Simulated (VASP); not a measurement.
# HgPd (P4/mmm) in VASP: a series of runs

Runs on HgPd. Level: r2SCAN. Tasks: single point.

Program: VASP 6.6.1. These are calculated values, not measurements. Logs are shortened: lines on timing, memory, paths and dates and some standing lists are left out, and cuts for length are marked.

**1. The cell of the first run**

It takes space group P4/mmm (No. 123, tetragonal). The conventional cell has a = 3.103 Å, b = 3.103 Å, c = 3.849 Å, α = 90.00°, β = 90.00°, γ = 90.00°. Within 3.9 Å of Hg (site symmetry 4/mmm) lie 8 Pd at 2.92 Å and 6 Hg at 3.10 to 3.85 Å. Pd (site symmetry 4/mmm) has 8 Hg at 2.92 Å and 6 Pd at 3.10 to 3.85 Å within 3.9 Å.

**2. Single point, r2SCAN (18.53 Å³/atom)**

Input file POSCAR:

```
HgPd
1.0
    3.1027246446      0.0000000000      0.0000000000
    0.0000000000      3.1027246446      0.0000000000
    0.0000000000      0.0000000000      3.8492343807
Hg Pd
1 1
Direct
    0.0000000000      0.0000000000      0.0000000000
    0.5000000000      0.5000000000      0.5000000000
```

Input file INCAR.step1:

```
ALGO = Normal
EDIFF = 1E-4
ENCUT = 520
GGA = PE
ISMEAR = 0
LASPH = T
LCHARG = F
LREAL = F
LWAVE = T
NBANDS = 18
NELM = 60
PREC = Accurate
SIGMA = 0.1
```

Input file INCAR.step2:

```
ALGO = Normal
EDIFF = 1E-7
ENCUT = 520
ISIF = 2
ISMEAR = 0
ISTART = 1
LASPH = T
LCHARG = F
LMIXTAU = T
LREAL = F
LWAVE = F
METAGGA = R2SCAN
NBANDS = 18
NELM = 60
PREC = Accurate
SIGMA = 0.1
```

Input file KPOINTS:

```
k-points
0
Gamma
  14 14 12
```

Potentials or basis: VASP PAW PBE potentials, release 64 (Hg, Pd).

Command:

```console
$ cat potpaw_PBE.64/Hg/POTCAR potpaw_PBE.64/Pd/POTCAR > POTCAR
$ cp INCAR.step1 INCAR
$ mpirun -np 1 vasp_std > vasp.out
$ cp INCAR.step2 INCAR
$ mpirun -np 1 vasp_std > vasp.out
```

OUTCAR:

```text
EDIFF = 1E-7
   ENCUT = 520
   ISIF = 2
   ISMEAR = 0
   ISTART = 1
   LASPH = T
   LREAL = F
   METAGGA = R2SCAN
   NELM = 60
   PREC = Accurate

 ion  position               nearest neighbor table
   1  0.000  0.000  0.000-   2 2.92   2 2.92   2 2.92   2 2.92   2 2.92   2 2.92   2 2.92   2 2.92

   2  0.500  0.500  0.500-   1 2.92   1 2.92   1 2.92   1 2.92   1 2.92   1 2.92   1 2.92   1 2.92

  LATTYP: Found a simple tetragonal cell.
 ALAT       =     3.1027246446
 C/A-ratio  =     1.2405981264

  Lattice vectors:

 A1 = (   3.1027246446,   0.0000000000,   0.0000000000)
 A2 = (   0.0000000000,   3.1027246446,   0.0000000000)
 A3 = (   0.0000000000,   0.0000000000,   3.8492343807)

Analysis of symmetry for initial positions (statically):
=====================================================================
 Subroutine PRICEL returns:
 Original cell was already a primitive cell.

 Routine SETGRP: Setting up the symmetry group for a
 simple tetragonal supercell.

 Subroutine GETGRP returns: Found 16 space group operations
 (whereof 16 operations were pure point group operations)
 out of a pool of 16 trial point group operations.

The static configuration has the point symmetry D_4h.

Analysis of symmetry for dynamics (positions and initial velocities):
=====================================================================
 Subroutine PRICEL returns:
 Original cell was already a primitive cell.

 Routine SETGRP: Setting up the symmetry group for a
 simple tetragonal supercell.

 Subroutine GETGRP returns: Found 16 space group operations
 (whereof 16 operations were pure point group operations)
 out of a pool of 16 trial point group operations.

The dynamic configuration has the point symmetry D_4h.

 Subroutine INISYM returns: Found 16 space group operations
 (whereof 16 operations are pure point group operations),
 and found     1 'primitive' translations

----------------------------------------------------------------------------------------

                                     Primitive cell

  volume of cell :      37.0562

  direct lattice vectors                    reciprocal lattice vectors
     3.102724645  0.000000000  0.000000000     0.322297372  0.000000000  0.000000000
     0.000000000  3.102724645  0.000000000     0.000000000  0.322297372  0.000000000
     0.000000000  0.000000000  3.849234381     0.000000000  0.000000000  0.259791923

  length of vectors
[... 81 lines left out ...]
   NELM   =     60;   NELMIN=  2; NELMDL=  0     # of ELM steps
   EDIFF  = 0.1E-06   stopping-criterion for ELM
   LREAL  =      F    real-space projection
   EDIFFG = 0.1E-05   stopping-criterion for IOM
   NSW    =      0    number of steps for IOM
   IBRION =     -1    ionic relax: 0-MD 1-quasi-New 2-CG
   NFREE  =      0    steps in history (QN), initial steepest desc. (CG)
   ISIF   =      2    stress and relaxation
   ISYM   =      2    0-nonsym 1-usesym 2-fastsym
   POTIM  = 0.5000    time-step for ionic-motion
   TEBEG  =    0.0;   TEEND  =   0.0 temperature during run
   PSTRESS=    0.0 pullay stress
   NELECT =      22.0000    total number of electrons
   NUPDOWN=      -1.0000    fix difference up-down
   EMIN   =  10.00;   EMAX   =-10.00  energy-range for DOS
   EFERMI =   0.00;   METHOD = LEGACY
   ISMEAR =     0;   SIGMA  =   0.10  broadening in eV -4-tet -1-fermi 0-gaus
   EFERMI_NEDOS =   21; number of points for ismear=-14 and -15
   IALGO  =     38    algorithm
   IMIX   =      4    mixing-type and parameters
     AMIX     =   0.40;   BMIX     =  1.00
     AMIX_MAG =   1.60;   BMIX_MAG =  1.00
  volume/ion in A,a.u.               =      18.53       125.03
  Fermi-wavevector in a.u.,A,eV,Ry     =   1.375927  2.600125 25.758218  1.893176
  Thomas-Fermi vector in A             =   2.501218
   LORBIT       =      0    0 simple, 1 ext, 2 COOP (PROOUT), +10 PAW based schemes
   METAGGA = R2SCAN    functional components
   LHFCALC =     F    Hartree Fock is set to
   AEXX    =    0.0000 exact exchange contribution
   IVDW    =     0    specifies the selected vdW correction
   LEPSILON=     F    determine dielectric tensor
   LRPA    =     F    only Hartree local field effects (RPA)
 non-spin polarized calculation
 Gauss-broadening in eV      SIGMA  =   0.10
  energy-cutoff  :      520.00
  volume of cell :       37.06
 maximum number of plane-waves:      1032
 NGX is ok and might be reduce to    24
   NGX = 11   NGY = 11   NGZ = 15

 number of electron      21.9999999 magnetization

 Free energy of the ion-electron system (eV)
  ---------------------------------------------------
  ext. energy  EPLUGINS =         0.00000000
  ---------------------------------------------------
  free energy    TOTEN  =       -72.67401971 eV

  energy without entropy =      -72.67079316  energy(sigma->0) =      -72.67240644

 E-fermi :   5.8310     XC(G=0): -12.8003

 val. band max:        5.8253333307   @ k =   0.5000   0.0714   0.5000
 cond. band min:       5.8397606028   @ k =   0.5000   0.0000   0.2500
 fundamental gap:      0.0144272722
 Fermi energy:         5.8310411944

 k-point     1 :       0.0000    0.0000    0.0000
  band No.  band energies     occupation
      1      -3.4390      2.00000
      2      -2.7485      2.00000
      3      -2.3711      2.00000
      4      -1.3510      2.00000
      5      -1.3510      2.00000
      6      -0.9618      2.00000
[... 481 lines left out ...]
      5      -1.5885      2.00000
      6       0.2365      2.00000
[... 10 lines left out ...]
     17      18.9902      0.00000
     18      19.2545      0.00000

 [... further k-points ...]

------------------------ aborting loop because EDIFF is reached ----------------------------------------

  FORCE on cell =-STRESS in cart. coord.  units (eV):
  Direction    XX          YY          ZZ          XY          YZ          ZX
  --------------------------------------------------------------------------------------
  -------------------------------------------------------------------------------------
  Total       -1.2600200     -1.2600200     -1.2318135      0.0000000      0.0000000      0.0000000
  in kB      -54.4787565    -54.4787565    -53.2592078      0.0000000      0.0000000      0.0000000
  external PRESSURE =     -54.0722403 kB  Pullay stress =       0.0000000 kB

 VOLUME and BASIS-vectors are now :
 -----------------------------------------------------------------------------
  energy-cutoff  :      520.00
  volume of cell :       37.06
      direct lattice vectors                 reciprocal lattice vectors
     3.102724645  0.000000000  0.000000000     0.322297372  0.000000000  0.000000000
     0.000000000  3.102724645  0.000000000     0.000000000  0.322297372  0.000000000
     0.000000000  0.000000000  3.849234381     0.000000000  0.000000000  0.259791923

 POSITION                                       TOTAL-FORCE (eV/Angst)
 -----------------------------------------------------------------------------------
      0.00000      0.00000      0.00000         0.000000      0.000000      0.000000
      1.55136      1.55136      1.92462         0.000000      0.000000      0.000000
 -----------------------------------------------------------------------------------
    total drift:                                0.000000      0.000000     -0.000000

  FREE ENERGIE OF THE ION-ELECTRON SYSTEM (eV)
  ---------------------------------------------------
  free  energy   TOTEN  =       -72.6740197096 eV

  energy  without entropy=      -72.6707931648  energy(sigma->0) =      -72.67240644
```

OUTCAR.step1:

```text
EDIFF = 1E-4
   ENCUT = 520
   GGA = PE
   ISMEAR = 0
   LASPH = T
[... 727 lines left out ...]
 -----------------------------------------------------------------------------------
      0.00000      0.00000      0.00000         0.000000      0.000000      0.000000
      1.55136      1.55136      1.92462         0.000000      0.000000      0.000000
 -----------------------------------------------------------------------------------
    total drift:                                0.000000      0.000000     -0.000000

  FREE ENERGIE OF THE ION-ELECTRON SYSTEM (eV)
  ---------------------------------------------------
  free  energy   TOTEN  =        -5.7024212137 eV

  energy  without entropy=       -5.6993814126  energy(sigma->0) =       -5.70090131
```

OSZICAR.step1:

```text
N       E                     dE             d eps       ncg     rms          rms(c)
DAV:   1     0.149493217719E+03    0.14949E+03   -0.11758E+04  9200   0.121E+03
DAV:   2    -0.297598483375E+01   -0.15247E+03   -0.14377E+03  9392   0.292E+02
DAV:   3    -0.600820273701E+01   -0.30322E+01   -0.30217E+01 10424   0.468E+01
DAV:   4    -0.602097081296E+01   -0.12768E-01   -0.12766E-01 10070   0.271E+00
DAV:   5    -0.602113867509E+01   -0.16786E-03   -0.16786E-03 10078   0.356E-01    0.714E+00
DAV:   6    -0.574368867131E+01    0.27745E+00   -0.67949E-01  9624   0.128E+01    0.626E+00
DAV:   7    -0.571309994733E+01    0.30589E-01   -0.17292E-01  9450   0.386E+00    0.319E+00
DAV:   8    -0.570320590932E+01    0.98940E-02   -0.24300E-02  9428   0.191E+00    0.113E+00
DAV:   9    -0.570244061894E+01    0.76529E-03   -0.58172E-03  9842   0.996E-01    0.121E-01
DAV:  10    -0.570242121374E+01    0.19405E-04   -0.12304E-04  7462   0.882E-02
   1 F= -.57024212E+01 E0= -.57009013E+01  d E =-.303980E-02
```

Run time: 9.4 min. Hardware: 1 thread of Intel Xeon 8259CL, shared host; peak memory 0.3 GiB.

Results:

```yaml
Free_energy: -72.6740 eV
Pressure: -5.4 GPa
Band_gap_on_the_k_mesh: zero (bands 11 and 12 overlap by 3.56 eV)
```

Levels at points of the mesh, in eV from the Fermi level:
```
           k point  band 9  band 10  band 11  band 12  band 13  band 14
(0.00, 0.00, 0.00)   -1.55    -1.55    -1.39     2.66     7.68     8.44
(0.50, 0.00, 0.00)   -3.18    -2.30    -1.86     0.21     9.56     9.65
(0.50, 0.50, 0.00)   -1.77    -0.85     0.32     0.32     2.68     6.18
(0.00, 0.00, 0.50)   -2.22    -2.22    -1.85    -1.50    12.59    12.59
(0.50, 0.00, 0.50)   -1.54    -1.40    -1.11    -0.45     1.53     4.20
(0.50, 0.50, 0.50)   -1.68    -0.84     1.23     5.29     5.29     6.40
```

Caveat: the cell stands under tension; the PAW data sets were made with another functional, which shifts forces and pressure a little; spin-orbit coupling is left out, which moves the levels of the heavy elements.

**3. Single point, r2SCAN (19.23 Å³/atom)**

This run uses another cell than the first one, of 19.23 Å³/atom.

Input file POSCAR:

```
HgPd
1.0
    3.1412717494      0.0000000000      0.0000000000
    0.0000000000      3.1412717494      0.0000000000
    0.0000000000      0.0000000000      3.8970558466
Hg Pd
1 1
Direct
    0.0000000000      0.0000000000      0.0000000000
    0.5000000000      0.5000000000      0.5000000000
```

Input file INCAR.step1:

```
PREC = Accurate
ENCUT = 520
ISMEAR = 0
SIGMA = 0.1
LREAL = F
LASPH = T
NELM = 80
NBANDS = 18
GGA = PE
ALGO = Normal
EDIFF = 1E-4
LWAVE = T
LCHARG = F
```

Input file INCAR.step2:

```
PREC = Accurate
ENCUT = 520
EDIFF = 1E-6
ISMEAR = 0
SIGMA = 0.1
LREAL = F
LASPH = T
NELM = 80
ALGO = Normal
ISIF = 2
LWAVE = F
LCHARG = F
METAGGA = R2SCAN
LMIXTAU = T
NBANDS = 18
ISTART = 1
```

Input file KPOINTS:

```
regular mesh
0
Gamma
  14 14 12
```

Potentials or basis: VASP PAW PBE potentials, release 64 (Hg, Pd).

Command:

```console
$ cat potpaw_PBE.64/Hg/POTCAR potpaw_PBE.64/Pd/POTCAR > POTCAR
$ cp INCAR.step1 INCAR
$ mpirun -np 1 vasp_std > vasp.out
$ cp INCAR.step2 INCAR
$ mpirun -np 1 vasp_std > vasp.out
```

OUTCAR:

```text
PREC = Accurate
   ENCUT = 520
   EDIFF = 1E-6
   ISMEAR = 0
   LREAL = F
   LASPH = T
   NELM = 80
   ISIF = 2
   METAGGA = R2SCAN
   ISTART = 1

 ion  position               nearest neighbor table
   1  0.000  0.000  0.000-   2 2.95   2 2.95   2 2.95   2 2.95   2 2.95   2 2.95   2 2.95   2 2.95

   2  0.500  0.500  0.500-   1 2.95   1 2.95   1 2.95   1 2.95   1 2.95   1 2.95   1 2.95   1 2.95

  LATTYP: Found a simple tetragonal cell.
 ALAT       =     3.1412717494
 C/A-ratio  =     1.2405981263

  Lattice vectors:

 A1 = (   3.1412717494,   0.0000000000,   0.0000000000)
 A2 = (   0.0000000000,   3.1412717494,   0.0000000000)
 A3 = (   0.0000000000,   0.0000000000,   3.8970558466)

Analysis of symmetry for initial positions (statically):
=====================================================================
 Subroutine PRICEL returns:
 Original cell was already a primitive cell.

 Routine SETGRP: Setting up the symmetry group for a
 simple tetragonal supercell.

 Subroutine GETGRP returns: Found 16 space group operations
 (whereof 16 operations were pure point group operations)
 out of a pool of 16 trial point group operations.

The static configuration has the point symmetry D_4h.

Analysis of symmetry for dynamics (positions and initial velocities):
=====================================================================
 Subroutine PRICEL returns:
 Original cell was already a primitive cell.

 Routine SETGRP: Setting up the symmetry group for a
 simple tetragonal supercell.

 Subroutine GETGRP returns: Found 16 space group operations
 (whereof 16 operations were pure point group operations)
 out of a pool of 16 trial point group operations.

The dynamic configuration has the point symmetry D_4h.
[... 111 lines left out ...]
   NUPDOWN=      -1.0000    fix difference up-down
   EMIN   =  10.00;   EMAX   =-10.00  energy-range for DOS
   EFERMI =   0.00;   METHOD = LEGACY
   ISMEAR =     0;   SIGMA  =   0.10  broadening in eV -4-tet -1-fermi 0-gaus
   EFERMI_NEDOS =   21; number of points for ismear=-14 and -15
   IALGO  =     38    algorithm
   IMIX   =      4    mixing-type and parameters
     AMIX     =   0.40;   BMIX     =  1.00
     AMIX_MAG =   1.60;   BMIX_MAG =  1.00
  volume/ion in A,a.u.               =      19.23       129.75
  Fermi-wavevector in a.u.,A,eV,Ry     =   1.359043  2.568219 25.129929  1.846998
  Thomas-Fermi vector in A             =   2.485825
   LORBIT       =      0    0 simple, 1 ext, 2 COOP (PROOUT), +10 PAW based schemes
   METAGGA = R2SCAN    functional components
   LHFCALC =     F    Hartree Fock is set to
   AEXX    =    0.0000 exact exchange contribution
   IVDW    =     0    specifies the selected vdW correction
   LEPSILON=     F    determine dielectric tensor
   LRPA    =     F    only Hartree local field effects (RPA)
 non-spin polarized calculation
 Gauss-broadening in eV      SIGMA  =   0.10
  energy-cutoff  :      520.00
  volume of cell :       38.45
 maximum number of plane-waves:      1056
 NGX is ok and might be reduce to    24
   NGX = 11   NGY = 11   NGZ = 15

 number of electron      22.0000006 magnetization

 Free energy of the ion-electron system (eV)
  ---------------------------------------------------
  ext. energy  EPLUGINS =         0.00000000
  ---------------------------------------------------
  free energy    TOTEN  =       -72.61326704 eV

  energy without entropy =      -72.60958599  energy(sigma->0) =      -72.61142651

 E-fermi :   5.4045     XC(G=0): -12.5479

 val. band max:        5.3934144387   @ k =   0.5000   0.4286   0.0000
 cond. band min:       5.4109029000   @ k =   0.2143   0.2143   0.4167
 fundamental gap:      0.0174884613
 Fermi energy:         5.4045096809

 k-point     1 :       0.0000    0.0000    0.0000
  band No.  band energies     occupation
      1      -3.5497      2.00000
      2      -2.9697      2.00000
      3      -2.5937      2.00000
      4      -1.6726      2.00000
      5      -1.6726      2.00000
      6      -1.3217      2.00000
[... 481 lines left out ...]
      5      -1.8898      2.00000
      6      -0.0324      2.00000
[... 10 lines left out ...]
     17      18.3188      0.00000
     18      18.4948      0.00000

 [... further k-points ...]

------------------------ aborting loop because EDIFF is reached ----------------------------------------

  FORCE on cell =-STRESS in cart. coord.  units (eV):
  Direction    XX          YY          ZZ          XY          YZ          ZX
  --------------------------------------------------------------------------------------
  -------------------------------------------------------------------------------------
  Total       -2.0451747     -2.0451747     -2.0243623      0.0000000      0.0000000      0.0000000
  in kB      -85.2105448    -85.2105448    -84.3434138      0.0000000      0.0000000      0.0000000
  external PRESSURE =     -84.9215011 kB  Pullay stress =       0.0000000 kB

 VOLUME and BASIS-vectors are now :
 -----------------------------------------------------------------------------
  energy-cutoff  :      520.00
  volume of cell :       38.45
      direct lattice vectors                 reciprocal lattice vectors
     3.141271749  0.000000000  0.000000000     0.318342404  0.000000000  0.000000000
     0.000000000  3.141271749  0.000000000     0.000000000  0.318342404  0.000000000
     0.000000000  0.000000000  3.897055847     0.000000000  0.000000000  0.256603970

 POSITION                                       TOTAL-FORCE (eV/Angst)
 -----------------------------------------------------------------------------------
      0.00000      0.00000      0.00000         0.000000      0.000000      0.000000
      1.57064      1.57064      1.94853         0.000000      0.000000      0.000000
 -----------------------------------------------------------------------------------
    total drift:                                0.000000      0.000000     -0.000000

  FREE ENERGIE OF THE ION-ELECTRON SYSTEM (eV)
  ---------------------------------------------------
  free  energy   TOTEN  =       -72.6132670366 eV

  energy  without entropy=      -72.6095859854  energy(sigma->0) =      -72.61142651
```

OSZICAR.step1:

```text
N       E                     dE             d eps       ncg     rms          rms(c)
DAV:   1     0.147299190464E+03    0.14730E+03   -0.11672E+04  9208   0.120E+03
DAV:   2    -0.290987363130E+01   -0.15021E+03   -0.14139E+03  9376   0.289E+02
DAV:   3    -0.596463281723E+01   -0.30548E+01   -0.30438E+01 10244   0.466E+01
DAV:   4    -0.597773477864E+01   -0.13102E-01   -0.13100E-01 10010   0.273E+00
DAV:   5    -0.597791014118E+01   -0.17536E-03   -0.17536E-03  9992   0.363E-01    0.632E+00
DAV:   6    -0.570685769852E+01    0.27105E+00   -0.69723E-01  9600   0.126E+01    0.579E+00
DAV:   7    -0.567654241472E+01    0.30315E-01   -0.16647E-01  9410   0.377E+00    0.306E+00
DAV:   8    -0.566699685036E+01    0.95456E-02   -0.22035E-02  9392   0.177E+00    0.113E+00
DAV:   9    -0.566626767270E+01    0.72918E-03   -0.60643E-03  9974   0.980E-01    0.123E-01
DAV:  10    -0.566624853019E+01    0.19143E-04   -0.11585E-04  7420   0.856E-02
   1 F= -.56662485E+01 E0= -.56645142E+01  d E =-.346870E-02
```

Wall time 8 min (1 thread of Intel Xeon 8259CL, shared host); peak memory 0.3 GiB.

What came out:

| Quantity | Value |
| --- | --- |
| Free energy | -72.6133 eV |
| Pressure | -8.5 GPa |
| Band gap on the k mesh | zero (bands 11 and 12 overlap by 3.29 eV) |

Levels at points of the mesh, in eV from the Fermi level:
| k point | band 9 | band 10 | band 11 | band 12 | band 13 | band 14 |
| --- | --- | --- | --- | --- | --- | --- |
| (0.00, 0.00, 0.00) | -1.49 | -1.49 | -1.34 | 2.68 | 7.33 | 8.30 |
| (0.50, 0.00, 0.00) | -3.01 | -2.18 | -1.77 | 0.20 | 9.30 | 9.38 |
| (0.50, 0.50, 0.00) | -1.73 | -0.82 | 0.42 | 0.42 | 2.45 | 5.93 |
| (0.00, 0.00, 0.50) | -2.10 | -2.10 | -1.75 | -1.44 | 12.26 | 12.26 |
| (0.50, 0.00, 0.50) | -1.49 | -1.35 | -0.96 | -0.32 | 1.37 | 4.01 |
| (0.50, 0.50, 0.50) | -1.60 | -0.82 | 1.06 | 5.17 | 5.17 | 6.27 |

Caveat: the cell stands under tension; the PAW data sets were made with another functional, which shifts forces and pressure a little; spin-orbit coupling is left out, which moves the levels of the heavy elements.

(Continued in part 2 of 3.)

The gap in the log of VASP goes by the Fermi energy; the results here count the filled bands.